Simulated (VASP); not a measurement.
# K8P7SO16F16 (a cell with a defect) in VASP: single point with LDA

Aim: the single point of K8P7SO16F16 (a cell with a defect) with LDA.

All numbers are computed with VASP 6.6.1; they aren't measurements. Logs are shortened: lines on timing, memory, paths and dates and some standing lists are left out, and cuts for length are marked.

### Step 1. The cell of the first run

The cell holds a defect, 48 atoms: a = 8.039 Å, b = 12.410 Å, c = 7.635 Å, α = 90.00°, β = 90.00°, γ = 90.00°.

### Step 2. Single point, LDA, collinear spin

The input, INCAR:

```
SYSTEM = K8P7SO16F16
  ALGO = Normal
  EDIFF = 1E-6
  ENCUT = 520
  GGA = CA
  ISIF = 2
  ISMEAR = 0
  ISPIN = 2
  LASPH = .TRUE.
  LCHARG = .TRUE.
  LELF = .TRUE.
  LORBIT = 11
  LREAL = Auto
  LVHAR = .TRUE.
  LWAVE = .FALSE.
  MAGMOM = 0 0 0 0 0 0 0 0 0.25 0 0 0 0 0 0 0 0.25 0 0 0 0 0 0.25 0 0 0 0 0 0 0 0 0 0.25 0 0 0 0 0 0 0 0 0 0 0 0 0 0 0
  NBANDS = 194
  NELM = 150
  PREC = Accurate
  SIGMA = 0.05
```

The input, KPOINTS:

```
k-points
0
G
  1 1 1
  0 0 0
```

The input, POSCAR:

```
K8P7SO16F16
1.0
    8.0390000000      0.0000000000      0.0000000000
    0.0000000000     12.4100000000      0.0000000000
    0.0000000000      0.0000000000      7.6350000000
K S P O F
8 1 7 16 16
Direct
    0.1603990563      0.1243354204      0.1577517198
    0.3491400392      0.3779753174      0.6373245641
    0.8437074059      0.3698021968      0.8459793187
    0.6037689616      0.1251311518      0.4069442647
    0.1513990005      0.6246837042      0.1467121000
    0.3504975062      0.8776680229      0.6358116213
    0.8420813239      0.8789274692      0.8475924658
    0.6529022546      0.6252761928      0.3542264995
    0.0924560449      0.1254538375      0.6622600027
    0.4170262928      0.3766125571      0.1896263251
    0.9194459921      0.3768477042      0.2967035082
    0.5781115769      0.1261061757      0.8303171826
    0.0787479956      0.6246222026      0.7043353572
    0.4183884457      0.8716874174      0.1865918979
    0.9208056913      0.8735857810      0.2996500807
    0.5847349128      0.6266134900      0.7982917560
    0.0873251825      0.0277353217      0.7669154512
    0.4009179225      0.4823878442      0.2769624323
    0.9491457175      0.2868050760      0.1744447484
    0.5839984725      0.2307446049      0.7376095253
    0.9005990242      0.4894631462      0.2379937912
    0.5907269664      0.0207780938      0.7404702173
    0.1069249120      0.2264448652      0.7574526252
    0.3971067480      0.2738655172      0.2855676021
    0.0883780674      0.5201720627      0.7972096452
    0.4009169924      0.9751500959      0.2808616134
    0.9035420054      0.7601417629      0.2448995011
    0.5915252966      0.7306743739      0.7040631255
    0.9492595302      0.9623428819      0.1745744488
    0.5933299448      0.5211978059      0.7082680345
    0.0866806286      0.7297132192      0.7952536368
    0.3982198718      0.7665678726      0.2749882468
    0.8837124017      0.1334932645      0.5927018638
    0.5868690544      0.3737859176      0.0870146584
    0.0554559890      0.3730052912      0.4456175110
    0.4187544101      0.1245148040      0.9500684183
    0.2985897695      0.1141619469      0.5764906301
    0.3005834684      0.3745986843      0.0247310556
    0.7673163618      0.3471702755      0.4179173641
    0.7096038697      0.1287231788      0.9822004663
    0.9205552757      0.6235058673      0.5834377045
    0.5894346094      0.8715812290      0.0859402047
    0.0567652620      0.8803779966      0.4484883062
    0.4279601216      0.6269048145      0.9216275957
    0.2125390287      0.6243429355      0.5538789505
    0.3037600541      0.8744990117      0.0202425284
    0.7683719318      0.9040289484      0.4200110218
    0.7198446794      0.6283748700      0.9470967387
```

Potentials or basis: VASP PAW LDA potentials, release 64 (K_sv, S, P, O, F).

Command:

```console
cat potpaw_LDA.64/K_sv/POTCAR potpaw_LDA.64/S/POTCAR potpaw_LDA.64/P/POTCAR potpaw_LDA.64/O/POTCAR potpaw_LDA.64/F/POTCAR > POTCAR
mpirun -np 1 vasp_gam > vasp.out
```

OUTCAR:

```text
SYSTEM = K8P7SO16F16
   EDIFF = 1E-6
   ENCUT = 520
   GGA = CA
   ISIF = 2
   ISMEAR = 0
   ISPIN = 2
   LASPH = .TRUE.
   LORBIT = 11
   LREAL = Auto
   NELM = 150
   PREC = Accurate

 ion  position               nearest neighbor table
   1  0.160  0.124  0.158-  36 2.61  29 2.63  19 2.64  24 2.83  26 2.84
   2  0.349  0.378  0.637-  30 2.70  20 2.74  35 2.78  23 2.86
   3  0.844  0.370  0.846-  25 2.74  34 2.77  20 2.83  19 2.84  23 2.85
   4  0.604  0.125  0.407-  24 2.65  26 2.66  33 2.66  37 2.78  20 2.85  22 2.86  12 3.24
   5  0.151  0.625  0.147-  27 2.71  21 2.71  44 2.81  32 2.83  18 2.85
   6  0.350  0.878  0.636-  28 2.71  22 2.74  43 2.76
   7  0.842  0.879  0.848-  42 2.73  31 2.73  17 2.77  22 2.80  29 2.84
   8  0.653  0.625  0.354-  27 2.75  21 2.76  18 2.76  32 2.76  41 2.77
   9  0.092  0.125  0.662-  17 1.45  23 1.45  33 1.76  37 1.79
  10  0.417  0.377  0.190-  18 1.48  24 1.48  38 1.57  34 1.57
  11  0.919  0.377  0.297-  19 1.48  21 1.48  39 1.58  35 1.58
  12  0.578  0.126  0.830-  22 1.48  20 1.48  40 1.57  36 1.57   4 3.24
  13  0.079  0.625  0.704-  31 1.48  25 1.48  41 1.57  45 1.57
  14  0.418  0.872  0.187-  32 1.48  26 1.48  46 1.57  42 1.58
  15  0.921  0.874  0.300-  27 1.48  29 1.48  47 1.58  43 1.58
  16  0.585  0.627  0.798-  28 1.48  30 1.48  48 1.57  44 1.57
  17  0.087  0.028  0.767-   9 1.45   7 2.77
  18  0.401  0.482  0.277-  10 1.48   8 2.76   5 2.85
  19  0.949  0.287  0.174-  11 1.48   1 2.64   3 2.84
  20  0.584  0.231  0.738-  12 1.48   2 2.74   3 2.83   4 2.85
  21  0.901  0.489  0.238-  11 1.48   5 2.71   8 2.76
[... 13 lines left out ...]
  35  0.055  0.373  0.446-  11 1.58   2 2.78
  36  0.419  0.125  0.950-  12 1.57   1 2.61
  37  0.299  0.114  0.576-   9 1.79   4 2.78
  38  0.301  0.375  0.025-  10 1.57
  39  0.767  0.347  0.418-  11 1.58
  40  0.710  0.129  0.982-  12 1.57
  41  0.921  0.624  0.583-  13 1.57   8 2.77
  42  0.589  0.872  0.086-  14 1.58   7 2.73
  43  0.057  0.880  0.448-  15 1.58   6 2.76
  44  0.428  0.627  0.922-  16 1.57   5 2.81
  45  0.213  0.624  0.554-  13 1.57
  46  0.304  0.874  0.020-  14 1.57
  47  0.768  0.904  0.420-  15 1.58
  48  0.720  0.628  0.947-  16 1.57

  LATTYP: Found a simple orthorhombic cell.
 ALAT       =     7.6350000000
 B/A-ratio  =     1.0529142109
 C/A-ratio  =     1.6254092993

  Lattice vectors:

 A1 = (   0.0000000000,   0.0000000000,   7.6350000000)
 A2 = (   8.0390000000,   0.0000000000,   0.0000000000)
 A3 = (   0.0000000000,  12.4100000000,   0.0000000000)

Analysis of symmetry for initial positions (statically):
=====================================================================
 Subroutine PRICEL returns:
[... 248 lines left out ...]
  ext. energy  EPLUGINS =         0.00000000
  ---------------------------------------------------
  free energy    TOTEN  =      -300.44532084 eV

  energy without entropy =     -300.44532084  energy(sigma->0) =     -300.44532084

 E-fermi :  -0.0707     XC(G=0):  -9.1314

 val. band max:       -0.3139520337   @ k =   0.0000   0.0000   0.0000
 cond. band min:       0.5650508691   @ k =   0.0000   0.0000   0.0000
 fundamental gap:      0.8790029028
 Fermi energy:        -0.0707469431

 spin component 1

 k-point     1 :       0.0000    0.0000    0.0000
  band No.  band energies     occupation
      1     -27.7808      1.00000
      2     -27.7654      1.00000
      3     -27.7222      1.00000
      4     -27.7186      1.00000
      5     -27.6487      1.00000
      6     -27.6282      1.00000
[... 164 lines left out ...]
    171       6.6919      0.00000
    172       6.9412      0.00000
 Fermi energy:        -0.0707469431

 spin component 2

 k-point     1 :       0.0000    0.0000    0.0000
  band No.  band energies     occupation
      1     -27.7806      1.00000
      2     -27.7654      1.00000
      3     -27.7222      1.00000
      4     -27.7184      1.00000
      5     -27.6471      1.00000
      6     -27.6272      1.00000
[... 164 lines left out ...]
    171       6.8418      0.00000
    172       6.9430      0.00000
 [bands above 172 left out]

------------------------ aborting loop because EDIFF is reached ----------------------------------------

  FORCE on cell =-STRESS in cart. coord.  units (eV):
  Direction    XX          YY          ZZ          XY          YZ          ZX
  --------------------------------------------------------------------------------------
  -------------------------------------------------------------------------------------
  Total       -7.4711645    -13.5300181     -8.7383213      0.0144258     -0.0572008     -0.6941897
  in kB      -15.7150594    -28.4594241    -18.3804331      0.0303437     -0.1203178     -1.4601783
  external PRESSURE =     -20.8516389 kB  Pullay stress =       0.0000000 kB

 VOLUME and BASIS-vectors are now :
 -----------------------------------------------------------------------------
  energy-cutoff  :      520.00
  volume of cell :      761.70
      direct lattice vectors                 reciprocal lattice vectors
     8.039000000  0.000000000  0.000000000     0.124393581  0.000000000  0.000000000
     0.000000000 12.410000000  0.000000000     0.000000000  0.080580177  0.000000000
     0.000000000  0.000000000  7.635000000     0.000000000  0.000000000  0.130975769

 POSITION                                       TOTAL-FORCE (eV/Angst)
 -----------------------------------------------------------------------------------
      1.28945      1.54300      1.20443        -0.003375     -0.001025     -0.009967
      2.80674      4.69067      4.86597        -0.007937      0.001611     -0.002783
      6.78256      4.58925      6.45905        -0.004029     -0.001242     -0.001393
      4.85370      1.55288      3.10702         0.018580      0.001496     -0.011434
      1.21710      7.75232      1.12015         0.001455      0.001012      0.002376
      2.81765     10.89186      4.85442        -0.015111     -0.003565     -0.002118
[... 40 lines left out ...]
      6.17694     11.21900      3.20678        -0.074683      0.024801      0.058077
      5.78683      7.79813      7.23108         0.055771      0.002408      0.072104
 -----------------------------------------------------------------------------------
    total drift:                                0.000206     -0.015749     -0.025198

  FREE ENERGIE OF THE ION-ELECTRON SYSTEM (eV)
  ---------------------------------------------------
  free  energy   TOTEN  =      -300.4453208366 eV

  energy  without entropy=     -300.4453208366  energy(sigma->0) =     -300.44532084

 total charge

# of ion       s       p       d       tot
------------------------------------------
    1        1.952   5.565   0.022   7.539
    2        1.950   5.563   0.019   7.532
    3        1.950   5.562   0.018   7.530
    4        1.952   5.566   0.023   7.542
    5        1.951   5.564   0.020   7.535
    6        1.949   5.563   0.018   7.530
[... 40 lines left out ...]
   47        1.740   4.386   0.000   6.126
   48        1.741   4.385   0.000   6.126
--------------------------------------------------
tot         76.350 184.162   0.161 260.673

 magnetization (x)

# of ion       s       p       d       tot
------------------------------------------
    1        0.000  -0.000   0.000   0.001
    2        0.000  -0.000  -0.000  -0.000
    3        0.000   0.000   0.000   0.000
    4        0.001   0.000   0.000   0.001
    5        0.000  -0.000  -0.000   0.000
    6        0.000  -0.000  -0.000  -0.000
[... 40 lines left out ...]
   47        0.000   0.000   0.000   0.000
   48        0.000  -0.000   0.000  -0.000
--------------------------------------------------
tot          0.113   0.657   0.001   0.771
```

Run time: 8.6 min. Hardware: 1 thread of Intel Xeon Platinum 8259CL at 2.50GHz (Skylake/Cascade Lake), shared host; peak memory 0.71 GiB.

What came out:

* Free energy: -300.4453 eV
* Pressure: -2.1 GPa
* Largest force: 0.412 eV/Å
* Band gap on the k mesh: 0.88 eV
* Net moment: 1.00 μB per cell
* Site moments: K +0.00, -0.00 (each value once); S +0.26; P +0.00; O +0.08, +0.00, +0.09 (each value once); F +0.16, +0.00, +0.17, -0.00 (each value once) μB
* Valence electrons inside the program's atomic spheres: K 7.54, 7.53 (each value once); S 3.44; P 2.45, 2.46 (each value once); O 5.11, 5.12, 5.13 (each value once); F 6.03, 6.13 (each value once)

Forces in eV/Å, atoms in the order of the input:
```
K   -0.003 -0.001 -0.010
K   -0.008  0.002 -0.003
K   -0.004 -0.001 -0.001
K    0.019  0.001 -0.011
K    0.001  0.001  0.002
K   -0.015 -0.004 -0.002
K    0.007  0.002 -0.004
K    0.007 -0.003  0.000
S    0.045  0.014  0.409
P   -0.054  0.012  0.233
P   -0.009  0.037 -0.240
P    0.027  0.011 -0.211
P    0.006  0.003  0.238
P   -0.061 -0.002  0.228
P    0.003 -0.045 -0.241
P    0.031 -0.021 -0.225
O    0.006  0.277 -0.179
O    0.008 -0.091 -0.050
O   -0.009  0.055  0.060
O   -0.006 -0.098  0.057
O    0.006 -0.071  0.039
O   -0.010  0.082  0.051
O   -0.039 -0.293 -0.166
O    0.010  0.084 -0.052
O   -0.002  0.081 -0.059
O    0.019 -0.090 -0.051
O    0.009  0.084  0.045
O   -0.011 -0.073  0.056
O   -0.016 -0.066  0.075
O   -0.010  0.094  0.057
O    0.003 -0.082 -0.051
O    0.014  0.092 -0.050
F   -0.071  0.015 -0.024
F    0.079 -0.007 -0.055
F    0.072 -0.005  0.085
F   -0.062 -0.004  0.050
F    0.073 -0.009 -0.037
F   -0.048  0.000 -0.084
F   -0.073 -0.020  0.059
F    0.053  0.002  0.071
F   -0.073  0.000 -0.055
F    0.076  0.001 -0.050
F    0.067  0.006  0.076
F   -0.067  0.003  0.055
F    0.075 -0.003 -0.081
F   -0.047  0.002 -0.083
F   -0.075  0.025  0.058
F    0.056  0.002  0.072
```

Caveat: the k points lie up to 0.82 Å⁻¹ apart, too coarse for converged energies, forces and pressures.
